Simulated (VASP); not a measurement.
# BiRh (P6_3/mmc) in VASP: further runs, part 2 of 2

VASP 6.6.1.

### Step 4. Single point, r2SCAN (18.49 Å³/atom)

This run uses another cell than the first one, of 18.49 Å³/atom.

POSCAR

```
BiRh
1.0
    3.9476799837      0.0000000000      0.0000000000
   -1.9738399919      3.4187911519      0.0000000000
    0.0000000000      0.0000000000      5.4813196921
Bi Rh
2 2
Direct
    0.3333333333      0.6666666667      0.2500000000
    0.6666666667      0.3333333333      0.7500000000
    0.0000000000      0.0000000000      0.0000000000
    0.0000000000      0.0000000000      0.5000000000
```

INCAR.step1

```
PREC = Accurate
ENCUT = 520
ISMEAR = 0
SIGMA = 0.1
LREAL = F
LASPH = T
NELM = 60
NBANDS = 38
GGA = PE
ALGO = Normal
EDIFF = 1E-4
LWAVE = T
LCHARG = F
```

INCAR.step2

```
PREC = Accurate
ENCUT = 520
EDIFF = 1E-6
ISMEAR = 0
SIGMA = 0.1
LREAL = F
LASPH = T
NELM = 60
ALGO = Normal
ISIF = 2
LWAVE = F
LCHARG = F
METAGGA = R2SCAN
LMIXTAU = T
NBANDS = 38
ISTART = 1
```

KPOINTS

```
regular mesh
0
Gamma
  12 12 8
```

Potentials or basis: VASP PAW PBE potentials, release 64 (Bi_d, Rh_pv).

Launch:

```bash
> cat potpaw_PBE.64/Bi_d/POTCAR potpaw_PBE.64/Rh_pv/POTCAR > POTCAR
> cp INCAR.step1 INCAR
> mpirun -np 1 vasp_std > vasp.out
> cp INCAR.step2 INCAR
> mpirun -np 1 vasp_std > vasp.out
```

OUTCAR:

```text
PREC = Accurate
   ENCUT = 520
   EDIFF = 1E-6
   ISMEAR = 0
   LREAL = F
   LASPH = T
   NELM = 60
   ISIF = 2
   METAGGA = R2SCAN
   ISTART = 1

 ion  position               nearest neighbor table
   1  0.333  0.667  0.250-   3 2.66   4 2.66   3 2.66   4 2.66   3 2.66   4 2.66   2 3.56   2 3.56
                             2 3.56   2 3.56   2 3.56   2 3.56
   2  0.667  0.333  0.750-   3 2.66   4 2.66   3 2.66   4 2.66   3 2.66   4 2.66   1 3.56   1 3.56
                             1 3.56   1 3.56   1 3.56   1 3.56
   3  0.000  0.000  0.000-   1 2.66   2 2.66   2 2.66   1 2.66   2 2.66   1 2.66   4 2.74   4 2.74

   4  0.000  0.000  0.500-   1 2.66   2 2.66   2 2.66   1 2.66   2 2.66   1 2.66   3 2.74   3 2.74

  LATTYP: Found a hexagonal cell.
 ALAT       =     3.9476799837
 C/A-ratio  =     1.3884913961

  Lattice vectors:

 A1 = (   3.9476799837,   0.0000000000,   0.0000000000)
 A2 = (  -1.9738399919,   3.4187911519,   0.0000000000)
 A3 = (   0.0000000000,   0.0000000000,   5.4813196921)

Analysis of symmetry for initial positions (statically):
=====================================================================
 Subroutine PRICEL returns:
 Original cell was already a primitive cell.

 Routine SETGRP: Setting up the symmetry group for a
 hexagonal supercell.

 Subroutine GETGRP returns: Found 24 space group operations
 (whereof 12 operations were pure point group operations)
 out of a pool of 24 trial point group operations.

The static configuration has the point symmetry D_3d.
 The point group associated with its full space group is D_6h.

Analysis of symmetry for dynamics (positions and initial velocities):
=====================================================================
 Subroutine PRICEL returns:
 Original cell was already a primitive cell.

 Routine SETGRP: Setting up the symmetry group for a
 hexagonal supercell.

 Subroutine GETGRP returns: Found 24 space group operations
 (whereof 12 operations were pure point group operations)
 out of a pool of 24 trial point group operations.

The dynamic configuration has the point symmetry D_3d.
 The point group associated with its full space group is D_6h.

 Subroutine INISYM returns: Found 24 space group operations
 (whereof 12 operations are pure point group operations),
 and found     1 'primitive' translations

----------------------------------------------------------------------------------------

                                     Primitive cell

  volume of cell :      73.9775

  direct lattice vectors                    reciprocal lattice vectors
     3.947679984  0.000000000  0.000000000     0.253313340  0.146250525  0.000000000
    -1.973839992  3.418791152  0.000000000     0.000000000  0.292501050  0.000000000
     0.000000000  0.000000000  5.481319692     0.000000000  0.000000000  0.182437817

  length of vectors
     3.947679984  3.947679984  5.481319692     0.292501050  0.292501050  0.182437817

  position of ions in fractional coordinates (direct lattice)
     0.333333333  0.666666667  0.250000000
     0.666666667  0.333333333  0.750000000
     0.000000000  0.000000000  0.000000000
     0.000000000  0.000000000  0.500000000

  ion indices of the primitive-cell ions
   primitive index   ion index
                 1           1
                 2           2
                 3           3
                 4           4

----------------------------------------------------------------------------------------

 KPOINTS: regular mesh

Automatic generation of k-mesh.
 Grid dimensions read from file:
 generate k-points for:   12   12    8

 Generating k-lattice:

  Cartesian coordinates                     Fractional coordinates (reciprocal lattice)
     0.021109445  0.012187544  0.000000000     0.083333333  0.000000000  0.000000000
     0.000000000  0.024375087  0.000000000     0.000000000  0.083333333  0.000000000
     0.000000000  0.000000000  0.022804727     0.000000000  0.000000000  0.125000000

  Length of vectors
     0.024375087  0.024375087  0.022804727

  Shift w.r.t. Gamma in fractional coordinates (k-lattice)
     0.000000000  0.000000000  0.000000000

 Subroutine IBZKPT returns following result:
 ===========================================

 Found     95 irreducible k-points:

 Following reciprocal coordinates:
            Coordinates               Weight
  0.000000  0.000000  0.000000      1.000000
  0.083333  0.000000  0.000000      6.000000
  0.166667 -0.000000  0.000000      6.000000
  0.250000 -0.000000  0.000000      6.000000
  0.333333 -0.000000  0.000000      6.000000
  0.416667 -0.000000  0.000000      6.000000
[... 16 lines left out ...]
  0.250000 -0.000000  0.125000     12.000000
  0.333333 -0.000000  0.125000     12.000000
 [... further k-points ...]
   k-points           NKPTS =     95   k-points in BZ     NKDIM =     95   number of bands    NBANDS=     38
   number of dos      NEDOS =    301   number of ions     NIONS =      4
   total plane-waves  NPLWV =  37800
   dimension x,y,z NGX =    30 NGY =   30 NGZ =   42
   dimension x,y,z NGXF=    60 NGYF=   60 NGZF=   84
   ions per type =               2   2
   NGX,Y,Z   is equivalent  to a cutoff of  12.63, 12.63, 12.74 a.u.
   NGXF,Y,Z  is equivalent  to a cutoff of  25.27, 25.27, 25.48 a.u.
 SYSTEM =  unknown system
   PREC   = accura    normal or accurate (medium, high low for compatibility)
   ISTART =      1    job   : 0-new  1-cont  2-samecut
   ICHARG =      0    charge: 1-file 2-atom 10-const
   ISPIN  =      1    spin polarized calculation?
   LNONCOLLINEAR =      F non collinear calculations
   LSORBIT =      F    spin-orbit coupling
   LASPH  =      T    aspherical Exc in radial PAW
   ENCUT  =  520.0 eV  38.22 Ry    6.18 a.u.   7.34  7.34 10.19*2*pi/ulx,y,z
   NELM   =     60;   NELMIN=  2; NELMDL=  0     # of ELM steps
   EDIFF  = 0.1E-05   stopping-criterion for ELM
   LREAL  =      F    real-space projection
   EDIFFG = 0.1E-04   stopping-criterion for IOM
   NSW    =      0    number of steps for IOM
   IBRION =     -1    ionic relax: 0-MD 1-quasi-New 2-CG
   NFREE  =      0    steps in history (QN), initial steepest desc. (CG)
   ISIF   =      2    stress and relaxation
   ISYM   =      2    0-nonsym 1-usesym 2-fastsym
   POTIM  = 0.5000    time-step for ionic-motion
   TEBEG  =    0.0;   TEEND  =   0.0 temperature during run
   PSTRESS=    0.0 pullay stress
   NELECT =      60.0000    total number of electrons
   NUPDOWN=      -1.0000    fix difference up-down
   EMIN   =  10.00;   EMAX   =-10.00  energy-range for DOS
   EFERMI =   0.00;   METHOD = LEGACY
   ISMEAR =     0;   SIGMA  =   0.10  broadening in eV -4-tet -1-fermi 0-gaus
   EFERMI_NEDOS =   21; number of points for ismear=-14 and -15
   IALGO  =     38    algorithm
   IMIX   =      4    mixing-type and parameters
     AMIX     =   0.40;   BMIX     =  1.00
     AMIX_MAG =   1.60;   BMIX_MAG =  1.00
  volume/ion in A,a.u.               =      18.49       124.81
  Fermi-wavevector in a.u.,A,eV,Ry     =   1.526718  2.885078 31.713364  2.330866
  Thomas-Fermi vector in A             =   2.634713
   LORBIT       =      0    0 simple, 1 ext, 2 COOP (PROOUT), +10 PAW based schemes
   METAGGA = R2SCAN    functional components
   LHFCALC =     F    Hartree Fock is set to
   AEXX    =    0.0000 exact exchange contribution
   IVDW    =     0    specifies the selected vdW correction
   LEPSILON=     F    determine dielectric tensor
   LRPA    =     F    only Hartree local field effects (RPA)
 non-spin polarized calculation
 Gauss-broadening in eV      SIGMA  =   0.10
  energy-cutoff  :      520.00
  volume of cell :       73.98
 maximum number of plane-waves:      2024
 NGX is ok and might be reduce to    30
   NGX = 15   NGY = 15   NGZ = 21

 number of electron      60.0000002 magnetization

 Free energy of the ion-electron system (eV)
  ---------------------------------------------------
  ext. energy  EPLUGINS =         0.00000000
  ---------------------------------------------------
  free energy    TOTEN  =      -165.34628813 eV

  energy without entropy =     -165.33800416  energy(sigma->0) =     -165.34214615

 E-fermi :  11.7088     XC(G=0): -13.4628

 val. band max:       11.7003756738   @ k =   0.0833   0.0833   0.0000
 cond. band min:      11.7105893918   @ k =   0.2500   0.1667   0.2500
 fundamental gap:      0.0102137180
 Fermi energy:        11.7088448346

 k-point     1 :       0.0000    0.0000    0.0000
  band No.  band energies     occupation
      1     -36.3523      2.00000
      2     -36.0974      2.00000
      3     -36.0974      2.00000
      4     -36.0570      2.00000
      5     -36.0570      2.00000
      6     -35.9793      2.00000
[... 973 lines left out ...]
     37      20.1939      0.00000
     38      20.6738      0.00000

 [... further k-points ...]
[... 5 lines left out ...]
  --------------------------------------------------------------------------------------
  -------------------------------------------------------------------------------------
  Total       10.8159711     10.8159711     10.8057231     -0.0000000      0.0000000     -0.0000000
  in kB      234.2483051    234.2483051    234.0263579     -0.0000000      0.0000000     -0.0000000
  external PRESSURE =     234.1743227 kB  Pullay stress =       0.0000000 kB

 VOLUME and BASIS-vectors are now :
 -----------------------------------------------------------------------------
  energy-cutoff  :      520.00
  volume of cell :       73.98
      direct lattice vectors                 reciprocal lattice vectors
     3.947679984  0.000000000  0.000000000     0.253313340  0.146250525  0.000000000
    -1.973839992  3.418791152  0.000000000     0.000000000  0.292501050  0.000000000
     0.000000000  0.000000000  5.481319692     0.000000000  0.000000000  0.182437817

 POSITION                                       TOTAL-FORCE (eV/Angst)
 -----------------------------------------------------------------------------------
     -0.00000      2.27919      1.37033         0.000000     -0.000000      0.000000
      1.97384      1.13960      4.11099        -0.000000      0.000000      0.000000
      0.00000      0.00000      0.00000        -0.000000      0.000000      0.000000
      0.00000      0.00000      2.74066        -0.000000      0.000000      0.000000
 -----------------------------------------------------------------------------------
    total drift:                               -0.000000      0.000000     -0.000000

  FREE ENERGIE OF THE ION-ELECTRON SYSTEM (eV)
  ---------------------------------------------------
  free  energy   TOTEN  =      -165.3462881300 eV

  energy  without entropy=     -165.3380041604  energy(sigma->0) =     -165.34214615
```

Wall time 8.8 min (1 thread of Intel Xeon Platinum 8488C (Sapphire Rapids), shared host); peak memory 0.35 GiB.

Results:

```
Free energy            : -165.3463 eV
Pressure               : 23.4 GPa
Band gap on the k mesh : zero (bands 30 and 31 overlap by 3.22 eV)
```

Levels at points of the mesh, in eV from the Fermi level:
| k point | band 28 | band 29 | band 30 | band 31 | band 32 | band 33 |
| --- | --- | --- | --- | --- | --- | --- |
| (0.00, 0.00, 0.00) | -1.41 | 1.50 | 1.50 | 1.52 | 3.78 | 3.80 |
| (0.50, 0.00, 0.00) | -2.13 | -1.65 | -1.34 | -1.32 | 0.39 | 3.34 |
| (0.00, 0.00, 0.50) | -2.72 | -0.08 | -0.08 | 3.96 | 3.96 | 3.96 |
| (0.50, 0.00, 0.50) | -2.33 | -1.99 | -1.99 | 1.66 | 1.66 | 3.23 |

Caveat: the cell stands under pressure; the PAW data sets were made with another functional, which shifts forces and pressure a little; spin-orbit coupling is left out, which moves the levels of the heavy elements.

### Step 5. Single point, r2SCAN (19.12 Å³/atom)

This run uses another cell than the first one, of 19.12 Å³/atom.

POSCAR

```
BiRh
1.0
    3.9949608737      0.0000000000      0.0000000000
   -1.9974804369      3.4597376038      0.0000000000
    0.0000000000      0.0000000000      5.5348094209
Bi Rh
2 2
Direct
    0.3333333333      0.6666666667      0.2500000000
    0.6666666667      0.3333333333      0.7500000000
    0.0000000000      0.0000000000      0.0000000000
    0.0000000000      0.0000000000      0.5000000000
```

INCAR.step1

```
SYSTEM = BiRh
PREC = Accurate
ENCUT = 520
ISMEAR = 0
SIGMA = 0.1
LREAL = .FALSE.
LASPH = .TRUE.
NELM = 80
NBANDS = 38
GGA = PE
ALGO = Normal
EDIFF = 1E-4
LWAVE = .TRUE.
LCHARG = .FALSE.
```

INCAR.step2

```
SYSTEM = BiRh
PREC = Accurate
ENCUT = 520
EDIFF = 1E-6
ISMEAR = 0
SIGMA = 0.1
LREAL = .FALSE.
LASPH = .TRUE.
NELM = 80
ALGO = Normal
ISIF = 2
LWAVE = .FALSE.
LCHARG = .TRUE.
METAGGA = R2SCAN
LMIXTAU = .TRUE.
LELF = .TRUE.
LVHAR = .TRUE.
NBANDS = 38
ISTART = 1
```

KPOINTS

```
regular mesh
0
G
  12 12 8
  0 0 0
```

Potentials or basis: VASP PAW PBE potentials, release 64 (Bi_d, Rh_pv).

Launch:

```bash
> cat potpaw_PBE.64/Bi_d/POTCAR potpaw_PBE.64/Rh_pv/POTCAR > POTCAR
> cp INCAR.step1 INCAR
> mpirun -np 1 vasp_std > vasp.out
> cp INCAR.step2 INCAR
> mpirun -np 1 vasp_std > vasp.out
```

OUTCAR:

```text
SYSTEM = BiRh
   PREC = Accurate
   ENCUT = 520
   EDIFF = 1E-6
   ISMEAR = 0
   LREAL = .FALSE.
   LASPH = .TRUE.
   NELM = 80
   ISIF = 2
   METAGGA = R2SCAN
   ISTART = 1

 ion  position               nearest neighbor table
   1  0.333  0.667  0.250-   3 2.69   4 2.69   3 2.69   4 2.69   3 2.69   4 2.69   2 3.60   2 3.60
                             2 3.60   2 3.60   2 3.60   2 3.60
   2  0.667  0.333  0.750-   3 2.69   4 2.69   3 2.69   4 2.69   3 2.69   4 2.69   1 3.60   1 3.60
                             1 3.60   1 3.60   1 3.60   1 3.60
   3  0.000  0.000  0.000-   1 2.69   2 2.69   2 2.69   1 2.69   2 2.69   1 2.69   4 2.77   4 2.77
[... 1192 lines left out ...]
  -------------------------------------------------------------------------------------
  Total        7.6498415      7.6498415      7.6408005     -0.0000000      0.0000000      0.0000000
  in kB      160.2155457    160.2155457    160.0261959     -0.0000000      0.0000000      0.0000000
  external PRESSURE =     160.1524291 kB  Pullay stress =       0.0000000 kB

 VOLUME and BASIS-vectors are now :
 -----------------------------------------------------------------------------
  energy-cutoff  :      520.00
  volume of cell :       76.50
      direct lattice vectors                 reciprocal lattice vectors
     3.994960874  0.000000000  0.000000000     0.250315343  0.144519630  0.000000000
    -1.997480437  3.459737604  0.000000000     0.000000000  0.289039261  0.000000000
     0.000000000  0.000000000  5.534809421     0.000000000  0.000000000  0.180674694

 POSITION                                       TOTAL-FORCE (eV/Angst)
 -----------------------------------------------------------------------------------
     -0.00000      2.30649      1.38370         0.000000      0.000000      0.000000
      1.99748      1.15325      4.15111        -0.000000      0.000000      0.000000
      0.00000      0.00000      0.00000        -0.000000      0.000000      0.000000
      0.00000      0.00000      2.76740        -0.000000      0.000000      0.000000
 -----------------------------------------------------------------------------------
    total drift:                               -0.000000      0.000000     -0.000000

  FREE ENERGIE OF THE ION-ELECTRON SYSTEM (eV)
  ---------------------------------------------------
  free  energy   TOTEN  =      -165.6565312518 eV

  energy  without entropy=     -165.6475502106  energy(sigma->0) =     -165.65204073
```

OSZICAR.step1:

```text
N       E                     dE             d eps       ncg     rms          rms(c)
DAV:   1     0.798543546802E+03    0.79854E+03   -0.33315E+04  7316   0.209E+03
DAV:   2     0.488022838933E+02   -0.74974E+03   -0.73040E+03  7268   0.613E+02
DAV:   3    -0.198527396574E+02   -0.68655E+02   -0.66424E+02  7934   0.189E+02
DAV:   4    -0.225721493950E+02   -0.27194E+01   -0.27040E+01  8310   0.381E+01
DAV:   5    -0.226897669319E+02   -0.11762E+00   -0.11760E+00 10036   0.801E+00    0.107E+01
DAV:   6    -0.224474377184E+02    0.24233E+00   -0.27363E-01  9330   0.514E+00    0.584E+00
DAV:   7    -0.223763052844E+02    0.71132E-01   -0.19976E-01  8996   0.408E+00    0.653E-01
DAV:   8    -0.223748144661E+02    0.14908E-02   -0.16971E-02  8582   0.118E+00    0.242E-01
DAV:   9    -0.223742429612E+02    0.57150E-03   -0.55160E-03  8706   0.700E-01    0.604E-02
DAV:  10    -0.223742794226E+02   -0.36461E-04   -0.21896E-04  5774   0.157E-01
   1 F= -.22374279E+02 E0= -.22369168E+02  d E =-.102219E-01
```

Wall time 8.3 min (1 thread of Intel Xeon Platinum 8488C (Sapphire Rapids), shared host); peak memory 0.35 GiB.

Results:

| Property | Result |
| --- | --- |
| Free energy | -165.6565 eV |
| Pressure | 16.0 GPa |
| Band gap on the k mesh | zero (bands 30 and 31 overlap by 3.03 eV) |

Caveat: the cell stands under pressure; the PAW data sets were made with another functional, which shifts forces and pressure a little; spin-orbit coupling is left out, which moves the levels of the heavy elements.

### Step 6. Overview

| cell | k mesh | gap on the mesh (eV) | pressure (GPa) |
| --- | --- | --- | --- |
| a = 4.273, b = 4.273, c = 5.848 Å, angles 90.0, 90.0, 120.0°, 4 atoms | 12 × 12 × 8 | none | -9.2 |
| a = 4.094, b = 4.094, c = 5.663 Å, angles 90.0, 90.0, 120.0°, 4 atoms | 6 × 6 × 4 | none | 3.5 |
| a = 3.948, b = 3.948, c = 5.481 Å, angles 90.0, 90.0, 120.0°, 4 atoms | 12 × 12 × 8 | none | 23.4 |
| a = 3.995, b = 3.995, c = 5.535 Å, angles 90.0, 90.0, 120.0°, 4 atoms | 12 × 12 × 8 | none | 16.0 |

Alike in all rows: task single point; level r2SCAN; potentials or basis VASP PAW PBE potentials, release 64 (Bi_d, Rh_pv); no spin polarisation; cutoff (eV) 520; smearing gaussian 0.1 eV.

Caveats: the PAW data sets were made with another functional, which shifts forces and pressure a little; spin-orbit coupling is left out, which moves the levels of the heavy elements; the cell stands under pressure (at least some runs); the cell stands under tension (at least some runs).

Total energies depend on the potentials used, so only differences within one code and one set of settings carry meaning.

The gap in the log of VASP goes by the Fermi energy; the results here count the filled bands.